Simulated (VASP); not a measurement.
# Which magnetic order does EuZn2As2 take?

Aim: compare collinear orders of EuZn2As2. The start is a computed cell from the Materials Project.

Method: PBE, DFT+U (Eu f 6 eV), spin-polarised, from parallel moments; plane waves and PAW (Eu, Zn, As), in the first sound run; inputs show where later runs differ, in VASP 6.6.1.

## Step 1: Starting point

Symmetry: P-3m1, No. 164, trigonal system. Conventional cell: a = 4.207 Å, b = 4.207 Å, c = 7.088 Å, α = 90.00°, β = 90.00°, γ = 120.00°. Nearest to Eu lie 6 As at 3.08 Å. Zn has 4 As at 2.53 to 2.59 Å nearest. Nearest to As lie 4 Zn at 2.53 to 2.59 Å and 3 Eu at 3.08 Å. Farther neighbours are not listed.

Structure file:

```cif
data_structure
_symmetry_space_group_name_H-M 'P-3m1'
_symmetry_Int_Tables_number 164
_cell_length_a 4.2070
_cell_length_b 4.2070
_cell_length_c 7.0876
_cell_angle_alpha 90.000
_cell_angle_beta 90.000
_cell_angle_gamma 120.000
_cell_volume 108.64
loop_
_atom_site_label
_atom_site_type_symbol
_atom_site_symmetry_multiplicity
_atom_site_Wyckoff_symbol
_atom_site_fract_x
_atom_site_fract_y
_atom_site_fract_z
_atom_site_occupancy
Eu1 Eu 1 a 0.00000 0.00000 0.00000 1
Zn1 Zn 2 d 0.66667 0.33333 0.36751 1
As1 As 2 d 0.66667 0.33333 0.73305 1
```

## Step 2: Magnetic order, 5 atoms, start order ferro

Each run starts from other signs of the moments at the same geometry and cutoff; gentle mixing helps it keep them. Any wave vector in a name is a fraction of the reciprocal vectors of the first cell as typed.

Input file INCAR:

```
SYSTEM = EuZn2As2
PREC = Accurate
ENCUT = 420
EDIFF = 1E-06
NELM = 150
ISMEAR = -1
SIGMA = 0.15
LREAL = .FALSE.
ALGO = Normal
GGA = PE
NBANDS = 33
ISPIN = 2
MAGMOM = 7 0 0 0 0
LDAU = .TRUE.
LDAUTYPE = 2
LDAUL = 3 -1 -1
LDAUU = 6 0 0
LDAUJ = 0 0 0
LDAUPRINT = 1
LASPH = .TRUE.
LMAXMIX = 6
AMIX = 0.2
BMIX = 1E-04
AMIX_MAG = 0.8
BMIX_MAG = 1E-04
LORBIT = 11
LWAVE = .FALSE.
LCHARG = .TRUE.
KPAR = 4
```

Input file POSCAR:

```
EuZn2As2
1.0
    4.2070070711      0.0000000000      0.0000000000
   -2.1035035355      3.6433749974      0.0000000000
    0.0000000000      0.0000000000      7.0875974526
Eu Zn As
1 2 2
Direct
    0.0000000000      0.0000000000      0.0000000000
    0.6666666700      0.3333333300      0.3675067300
    0.3333333300      0.6666666700      0.6324932700
    0.6666666700      0.3333333300      0.7330531300
    0.3333333300      0.6666666700      0.2669468700
```

Input file KPOINTS:

```
Automatic mesh
0
Gamma
10 10 6
0 0 0
```

The projector-augmented-wave data sets are Eu, Zn and As (PBE family, release 64).

Launch:

```sh
$ mpirun -np 4 vasp_std
```

What it wrote:

```text
[banner, memory and clock lines left out]
running    4 mpi-ranks, on    1 nodes
 distrk:  each k-point on    1 cores,    4 groups
 distr:  one band on    1 cores,    1 groups

 POSCAR found type information on POSCAR EuZnAs
 POSCAR found :  3 types and       5 ions
 LDA part: xc-table for (Slater+PW92), standard interpolation
 POSCAR, INCAR and KPOINTS ok, starting setup
 FFT: planning ... GRIDC
 FFT: planning ... GRID_SOFT
 FFT: planning ... GRID
 WAVECAR not read
 entering main loop
       N       E                     dE             d eps       ncg     rms          rms(c)
DAV:   1     0.316028198969E+03    0.31603E+03   -0.19271E+04 12280   0.444E+03
DAV:   2     0.412247189708E+02   -0.27480E+03   -0.24680E+03 11625   0.422E+02
DAV:   3    -0.155270081568E+02   -0.56752E+02   -0.55303E+02 12393   0.165E+02
DAV:   4    -0.205190427285E+02   -0.49920E+01   -0.49713E+01 16574   0.437E+01
DAV:   5    -0.208562106358E+02   -0.33717E+00   -0.33677E+00 18380   0.116E+01    0.343E+01
DAV:   6    -0.256314566959E+02   -0.47752E+01   -0.44000E+00 16222   0.336E+01    0.183E+01
DAV:   7    -0.256419194388E+02   -0.10463E-01   -0.23724E+00 15430   0.303E+01    0.129E+01
DAV:   8    -0.256354894978E+02    0.64299E-02   -0.56919E-01 15800   0.109E+01    0.931E+00
DAV:   9    -0.256384059340E+02   -0.29164E-02   -0.81877E-02 17839   0.257E+00    0.511E+00
DAV:  10    -0.256452496443E+02   -0.68437E-02   -0.36186E-02 14312   0.249E+00    0.311E+00
DAV:  11    -0.256429489294E+02    0.23007E-02   -0.22715E-02 15664   0.259E+00    0.117E+00
DAV:  12    -0.256421928228E+02    0.75611E-03   -0.31728E-03 15920   0.402E-01    0.772E-01
DAV:  13    -0.256422910391E+02   -0.98216E-04   -0.42270E-04 14336   0.144E-01    0.873E-01
DAV:  14    -0.256419920258E+02    0.29901E-03   -0.51639E-04 14816   0.181E-01    0.819E-01
DAV:  15    -0.256419154789E+02    0.76547E-04   -0.75784E-04 12872   0.235E-01    0.501E-01
DAV:  16    -0.256419067319E+02    0.87470E-05   -0.19715E-04 13991   0.193E-01    0.281E-01
DAV:  17    -0.256419043932E+02    0.23387E-05   -0.48378E-05 15738   0.819E-02    0.224E-01
DAV:  18    -0.256419009120E+02    0.34812E-05   -0.16413E-05 13246   0.351E-02    0.101E-01
DAV:  19    -0.256419008017E+02    0.11024E-06   -0.32720E-06  9521   0.270E-02
   1 F= -.25641901E+02 E0= -.25631370E+02  d E =-.210608E-01  mag=     6.9931
```

Elapsed: 79 s, on 4 MPI ranks of AMD EPYC 9R45, shared host; peak memory 1.8 GiB; 4.7 min of CPU time.

The logs omit lines about the potential files and the build; timing stands in the text.

Parts of OUTCAR (step 2):

```text
ion  position               nearest neighbor table
   1  0.000  0.000  0.000-   4 3.08   5 3.08   5 3.08   4 3.08   4 3.08   5 3.08
   2  0.667  0.333  0.368-   5 2.53   5 2.53   5 2.53   4 2.59
   3  0.333  0.667  0.632-   4 2.53   4 2.53   4 2.53   5 2.59
   4  0.667  0.333  0.733-   3 2.53   3 2.53   3 2.53   2 2.59   1 3.08   1 3.08   1 3.08
   5  0.333  0.667  0.267-   2 2.53   2 2.53   2 2.53   3 2.59   1 3.08   1 3.08   1 3.08

  LATTYP: Found a hexagonal cell.
 ALAT       =     4.2070070711
 C/A-ratio  =     1.6847125124

 Subroutine GETGRP returns: Found 12 space group operations
 (whereof 12 operations were pure point group operations)

The static configuration has the point symmetry D_3d.

 Found     72 irreducible k-points:

   k-points           NKPTS =     72   k-points in BZ     NKDIM =     72   number of bands    NBANDS=     33

   dimension x,y,z NGX =    28 NGY =   28 NGZ =   48
   dimension x,y,z NGXF=    56 NGYF=   56 NGZF=   96

   ENCUT  =  420.0 eV  30.87 Ry    5.56 a.u.   7.03  7.03 11.84*2*pi/ulx,y,z

   NELECT =      51.0000    total number of electrons

 k-points in reciprocal lattice and weights: Automatic mesh
   0.00000000  0.00000000  0.00000000       0.002
   0.10000000 -0.00000000  0.00000000       0.010
   0.20000000 -0.00000000  0.00000000       0.010
   0.30000000  0.00000000  0.00000000       0.010
   0.40000000  0.00000000  0.00000000       0.010
   0.50000000  0.00000000  0.00000000       0.005
   0.10000000  0.10000000  0.00000000       0.010
   0.20000000  0.10000000  0.00000000       0.020
   0.30000000  0.10000000  0.00000000       0.020
[...]
0.40000000  0.20000000  0.50000000       0.010
   0.30000000  0.30000000  0.50000000       0.010

atom =   1  type =  1  l = 3

 onsite density matrix

spin component  1

  0.9723 -0.0000 -0.0000 -0.0011 -0.0000 -0.0000 -0.0000
 -0.0000  0.9734 -0.0000 -0.0000  0.0033  0.0000 -0.0000
 -0.0000 -0.0000  0.9725 -0.0000  0.0000  0.0033  0.0000
 -0.0011 -0.0000 -0.0000  0.9763 -0.0000 -0.0000 -0.0000
 -0.0000  0.0033  0.0000 -0.0000  0.9725  0.0000 -0.0000
 -0.0000  0.0000  0.0033 -0.0000  0.0000  0.9734  0.0000
 -0.0000 -0.0000  0.0000 -0.0000 -0.0000  0.0000  0.9761

spin component  2

  0.0012 -0.0000 -0.0000  0.0009 -0.0000 -0.0000  0.0000
 -0.0000  0.0022  0.0000 -0.0000 -0.0004 -0.0000  0.0000
 -0.0000  0.0000  0.0011 -0.0000  0.0000 -0.0004  0.0000
  0.0009 -0.0000 -0.0000  0.0010 -0.0000 -0.0000  0.0000
 -0.0000 -0.0004  0.0000 -0.0000  0.0011 -0.0000 -0.0000
 -0.0000 -0.0000 -0.0004 -0.0000 -0.0000  0.0022 -0.0000
  0.0000  0.0000  0.0000  0.0000 -0.0000 -0.0000  0.0006

 occupancies and eigenvectors

  o =  0.0001  v =  0.0000  0.0000  0.0000  0.0000  0.0000  0.0000  0.0000 -0.6780  0.0000 -0.0000  0.7350 -0.0000  0.0000 -0.0000      0.0000  0.0000  0.0000  0.0000  0.0000  0.0000  0.0000  0.0000  0.0000  0.0000  0.0000  0.0000  0.0000  0.0000
  o =  0.0006  v =  0.0000  0.0000  0.0000  0.0000  0.0000  0.0000  0.0000  0.0000 -0.0000  0.0000  0.0000 -0.0000  0.0000 -1.0000      0.0000  0.0000  0.0000  0.0000  0.0000  0.0000  0.0000  0.0000  0.0000  0.0000  0.0000  0.0000  0.0000  0.0000
  o =  0.0010  v =  0.0000  0.0000  0.0000  0.0000  0.0000  0.0000  0.0000  0.0000 -0.0818  0.9178  0.0000 -0.2871  0.2616  0.0000      0.0000  0.0000  0.0000  0.0000  0.0000  0.0000  0.0000  0.0000  0.0000  0.0000  0.0000  0.0000  0.0000  0.0000
  o =  0.0010  v =  0.0000  0.0000  0.0000  0.0000  0.0000  0.0000  0.0000 -0.0000 -0.2616 -0.2871 -0.0000 -0.9178 -0.0818  0.0000      0.0000  0.0000  0.0000  0.0000  0.0000  0.0000  0.0000  0.0000  0.0000  0.0000  0.0000  0.0000  0.0000  0.0000
  o =  0.0020  v =  0.0000  0.0000  0.0000  0.0000  0.0000  0.0000  0.0000  0.7350  0.0000 -0.0000  0.6780 -0.0000  0.0000  0.0000      0.0000  0.0000  0.0000  0.0000  0.0000  0.0000  0.0000  0.0000  0.0000  0.0000  0.0000  0.0000  0.0000  0.0000
  o =  0.0024  v =  0.0000  0.0000  0.0000  0.0000  0.0000  0.0000  0.0000 -0.0000 -0.3084 -0.2596 -0.0000  0.0879  0.9109 -0.0000      0.0000  0.0000  0.0000  0.0000  0.0000  0.0000  0.0000  0.0000  0.0000  0.0000  0.0000  0.0000  0.0000  0.0000
  o =  0.0024  v =  0.0000  0.0000  0.0000  0.0000  0.0000  0.0000  0.0000 -0.0000  0.9109 -0.0879 -0.0000 -0.2596  0.3084  0.0000      0.0000  0.0000  0.0000  0.0000  0.0000  0.0000  0.0000  0.0000  0.0000  0.0000  0.0000  0.0000  0.0000  0.0000
  o =  0.9696  v =  0.0000  0.1939  0.7197 -0.0000 -0.2219 -0.6287 -0.0000  0.0000  0.0000  0.0000  0.0000  0.0000  0.0000  0.0000      0.0000  0.0000  0.0000  0.0000  0.0000  0.0000  0.0000  0.0000  0.0000  0.0000  0.0000  0.0000  0.0000  0.0000
  o =  0.9696  v = -0.0000  0.6287 -0.2219  0.0000 -0.7197  0.1939 -0.0000  0.0000  0.0000  0.0000  0.0000  0.0000  0.0000  0.0000      0.0000  0.0000  0.0000  0.0000  0.0000  0.0000  0.0000  0.0000  0.0000  0.0000  0.0000  0.0000  0.0000  0.0000
  o =  0.9720  v =  0.9684  0.0000  0.0000  0.2494  0.0000  0.0000  0.0000  0.0000  0.0000  0.0000  0.0000  0.0000  0.0000  0.0000      0.0000  0.0000  0.0000  0.0000  0.0000  0.0000  0.0000  0.0000  0.0000  0.0000  0.0000  0.0000  0.0000  0.0000
  o =  0.9761  v =  0.0000 -0.0000  0.0000 -0.0000 -0.0000  0.0000 -1.0000  0.0000  0.0000  0.0000  0.0000  0.0000  0.0000  0.0000      0.0000  0.0000  0.0000  0.0000  0.0000  0.0000  0.0000  0.0000  0.0000  0.0000  0.0000  0.0000  0.0000  0.0000
  o =  0.9763  v =  0.0000  0.2219 -0.6287 -0.0000  0.1939 -0.7197 -0.0000  0.0000  0.0000  0.0000  0.0000  0.0000  0.0000  0.0000      0.0000  0.0000  0.0000  0.0000  0.0000  0.0000  0.0000  0.0000  0.0000  0.0000  0.0000  0.0000  0.0000  0.0000
  o =  0.9763  v =  0.0000 -0.7197 -0.1939 -0.0000 -0.6287 -0.2219  0.0000  0.0000  0.0000  0.0000  0.0000  0.0000  0.0000  0.0000      0.0000  0.0000  0.0000  0.0000  0.0000  0.0000  0.0000  0.0000  0.0000  0.0000  0.0000  0.0000  0.0000  0.0000
  o =  0.9765  v =  0.2494  0.0000  0.0000 -0.9684  0.0000  0.0000  0.0000  0.0000  0.0000  0.0000  0.0000  0.0000  0.0000  0.0000      0.0000  0.0000  0.0000  0.0000  0.0000  0.0000  0.0000  0.0000  0.0000  0.0000  0.0000  0.0000  0.0000  0.0000

 average (electrostatic) potential at core
       1 -37.4997       2 -36.2847       3 -36.2847       4 -50.7481       5 -50.7481

 E-fermi :   3.6669

 spin component 1
 k-point     1 :       0.0000    0.0000    0.0000
  band No.  band energies     occupation
    ...
     23       2.2558      0.99992
     24       2.3160      0.99988
     25       2.3160      0.99988
     26       2.3721      0.99982
     27       3.5781      0.64374
     28       3.6986      0.44733
     29       3.6986      0.44733
     30       3.9537      0.12876
     31       4.1912      0.02944
     32       5.1666      0.00005
    ...

 k-point     2 :       0.1000   -0.0000    0.0000
  band No.  band energies     occupation
    ...
     25       2.3261      0.99987
     26       2.3846      0.99981
     27       2.8309      0.99622
     28       3.3965      0.85842
     29       3.4152      0.84262
     30       4.5006      0.00384
     31       4.6925      0.00107
     32       5.5176      0.00000
     33       6.3304      0.00000

 k-point     3 :       0.2000   -0.0000    0.0000
  band No.  band energies     occupation
    ...
     25       2.3184      0.99988
     26       2.4079      0.99977
     27       2.4512      0.99970
     28       2.9323      0.99259
     29       2.9389      0.99226
     30       4.6615      0.00132
     31       5.2059      0.00003
     32       6.1268      0.00000
     33       6.6434      0.00000

 k-point     4 :       0.3000    0.0000    0.0000
  band No.  band energies     occupation
    ...
     25       2.3144      0.99988
     26       2.3647      0.99983
     27       2.3986      0.99979
     28       2.5673      0.99935
     29       2.5987      0.99919
     30       4.2633      0.01841
     31       5.6930      0.00000
     32       6.5666      0.00000
     33       7.0818      0.00000

 k-point     5 :       0.4000    0.0000    0.0000
  band No.  band energies     occupation
    ...
     25       2.3105      0.99988
     26       2.3389      0.99986
     27       2.3494      0.99985
     28       2.4216      0.99975
     29       2.4995      0.99958
     30       3.9528      0.12942
     31       6.0103      0.00000
     32       6.4600      0.00000
     33       7.4236      0.00000

 k-point     6 :       0.5000    0.0000    0.0000
  band No.  band energies     occupation
    ...
     25       2.3078      0.99988
     26       2.3287      0.99987
     27       2.3366      0.99986
     28       2.3942      0.99979
     29       2.4866      0.99962
     30       3.8388      0.24116
     31       6.0660      0.00000
     32       6.3105      0.00000
     33       7.7562      0.00000

  Total        1.4688707      1.4688707      1.7157437      0.0000000      0.0000000      0.0000000
  in kB       21.6629704     21.6629704     25.3038629      0.0000000      0.0000000      0.0000000
  external PRESSURE =      22.8766012 kB  Pullay stress =       0.0000000 kB

  energy-cutoff  :      420.00
  volume of cell :      108.64
      direct lattice vectors                 reciprocal lattice vectors
     4.207007071  0.000000000  0.000000000     0.237698673  0.137235393  0.000000000
    -2.103503535  3.643374997  0.000000000     0.000000000  0.274470786  0.000000000
     0.000000000  0.000000000  7.087597453     0.000000000  0.000000000  0.141091534

 POSITION                                       TOTAL-FORCE (eV/Angst)
 -----------------------------------------------------------------------------------
      0.00000      0.00000      0.00000         0.000000      0.000000      0.000000
      2.10350      1.21446      2.60474        -0.000000     -0.000000      0.004165
     -0.00000      2.42892      4.48286         0.000000      0.000000     -0.004165
      2.10350      1.21446      5.19559        -0.000000     -0.000000      0.077406
     -0.00000      2.42892      1.89201         0.000000      0.000000     -0.077406
 -----------------------------------------------------------------------------------
    total drift:                                0.000000      0.000000      0.000000

  FREE ENERGIE OF THE ION-ELECTRON SYSTEM (eV)
  ---------------------------------------------------
  free  energy   TOTEN  =       -25.6419008017 eV

  energy  without entropy=      -25.6208400244  energy(sigma->0) =      -25.63137041

 total charge
# of ion       s       p       d       f       tot
--------------------------------------------------
    1        2.033   5.771   0.296   6.818  14.918
    2        0.547   0.442   9.758   0.000  10.747
    3        0.547   0.442   9.758   0.000  10.747
    4        1.205   1.610   0.024   0.000   2.839
    5        1.205   1.610   0.024   0.000   2.839
--------------------------------------------------
tot          5.538   9.875  19.858   6.818  42.089

 magnetization (x)
# of ion       s       p       d       f       tot
--------------------------------------------------
    1       -0.014  -0.115   0.056   6.800   6.727
    2       -0.002  -0.004  -0.001   0.000  -0.007
    3       -0.002  -0.004  -0.001   0.000  -0.007
    4       -0.004  -0.024   0.002   0.000  -0.026
    5       -0.004  -0.024   0.002   0.000  -0.026
--------------------------------------------------
tot         -0.026  -0.171   0.058   6.800   6.661

[... 6 further parts left out ...]
```

The cell holds one magnetic atom, so no antiferromagnetic order fits into it.

This step gave:

```
electronic cycles                                 : 19
electrons                                         : 51
free energy (TOTEN)                               : -25.64 eV
energy at zero smearing                           : -25.63 eV
Fermi energy                                      : 3.667 eV
moment of the cell, from the last line of the log : 6.993 μB
metallic                                          : yes
```

Spin moment in the PAW sphere by atom:

```tsv
atom	spin moment in the PAW sphere (μB)
Eu1	6.73
Zn2	-0.01
Zn3	-0.01
As4	-0.03
As5	-0.03
```

Force by atom:

```tsv
atom	x (eV/Å)	y (eV/Å)	z (eV/Å)	size
Eu1	0.0000	0.0000	0.0000	0.0000
Zn2	0.0000	0.0000	0.0042	0.0042
Zn3	0.0000	0.0000	-0.0042	0.0042
As4	0.0000	0.0000	0.0774	0.0774
As5	0.0000	0.0000	-0.0774	0.0774
```

Spin density in the ac plane at fractional y = 0.333, with atoms of Zn and As within 0.2 Å of it.

Ten even steps from '_' (-1.17 × 1e-2 e/Å³) to '@' (3.95 × 1e-2 e/Å³), each cell a mean:
```
++##%%##++==--::::::::::--==
==++**++==----::::..::::----
--======----::....____..::--
----------::::..________..::
::::::::::::..____..____..::
::::::::::::......::::......
::::::::::......::--::......
::::::::::..................
::::::::::..................
::::::::::::..............::
::::::::::::::::::::::::::::
::::::::::::::::::::::::::::
::::::::::::::::::::::::::::
::::::::::::::::::..::::::::
::::::::::..::::::::::::::::
::::::::::....::::::::::::..
::::::::::::::::......::::::
::::::::::::::::::::::::::::
::------::::::::::::::::::::
----====----::::::::::::::--
==++++++==----::::::::::----
++##%%##++==----::::::----==
**%%@@%%**==----::::::----==
```
Columns run along a (4.2 Å), rows up along c (7.1 Å). Atoms in or near the plane, at fractional coordinates: Zn at (0.67, 0.37), As at (0.67, 0.73).

Valence density in the ac plane at fractional y = 0.333, with atoms of Zn and As within 0.2 Å of it. It is the smooth field of the valence electrons, not physical close to the nuclei.

Ten steps, logarithmic in the rise over the least value, from '_' (0 e/Å³) to '@' (17 e/Å³), each cell a mean:
```
::::::::::::..::::::::::..::
::::::::::::::::::::::::::::
::::::::::::::::------::::::
::::....::::::------------::
::::::::::::------::------::
::::::::::::----::__..------
::::::::::::----::__::------
::::::::::::--------------::
::::::::::::::----------::::
::::::::::::::::------::::::
::......::::::::::::::::::::
..........::::::------::::::
::::..::::::::==**##**==::::
::::::::::::::++%%@@@@**--::
::::::::::::--**%%@@@@##--::
::::::::::::::++##%%%%++--::
::::::::::::::--==++==--::::
::::::::::::::::::::::::::::
::::::::::::::::::::::::::::
::::::::::::..............::
::::::::::..................
::::::::::..................
::::::::::::................
```
Columns run along a (4.2 Å), rows up along c (7.1 Å). Atoms in or near the plane, at fractional coordinates: Zn at (0.67, 0.37), As at (0.67, 0.73).

The largest moment at the end is 6.73 μB, and the moments of the cell sum to 6.99 μB.

[end of part 1 of 4]

[Lines on the potential files, build, host, timing and source positions are cut from VASP's logs without a mark.]

[Logs are printed without paths, hosts, clocks, repeated set-up lines and the standing remarks that a program may print on its own settings, such as how far it seeks lower states.]

[Hosts, paths, dates, database ids (printed as entryN), source tags and the programs' standing remarks are cut or masked in the printed files.]

[Runs that stopped without an error message from VASP are left out.]

[In band tables of VASP the shares of atoms and orbitals are scaled to a sum of 1 inside the atoms' spheres.]
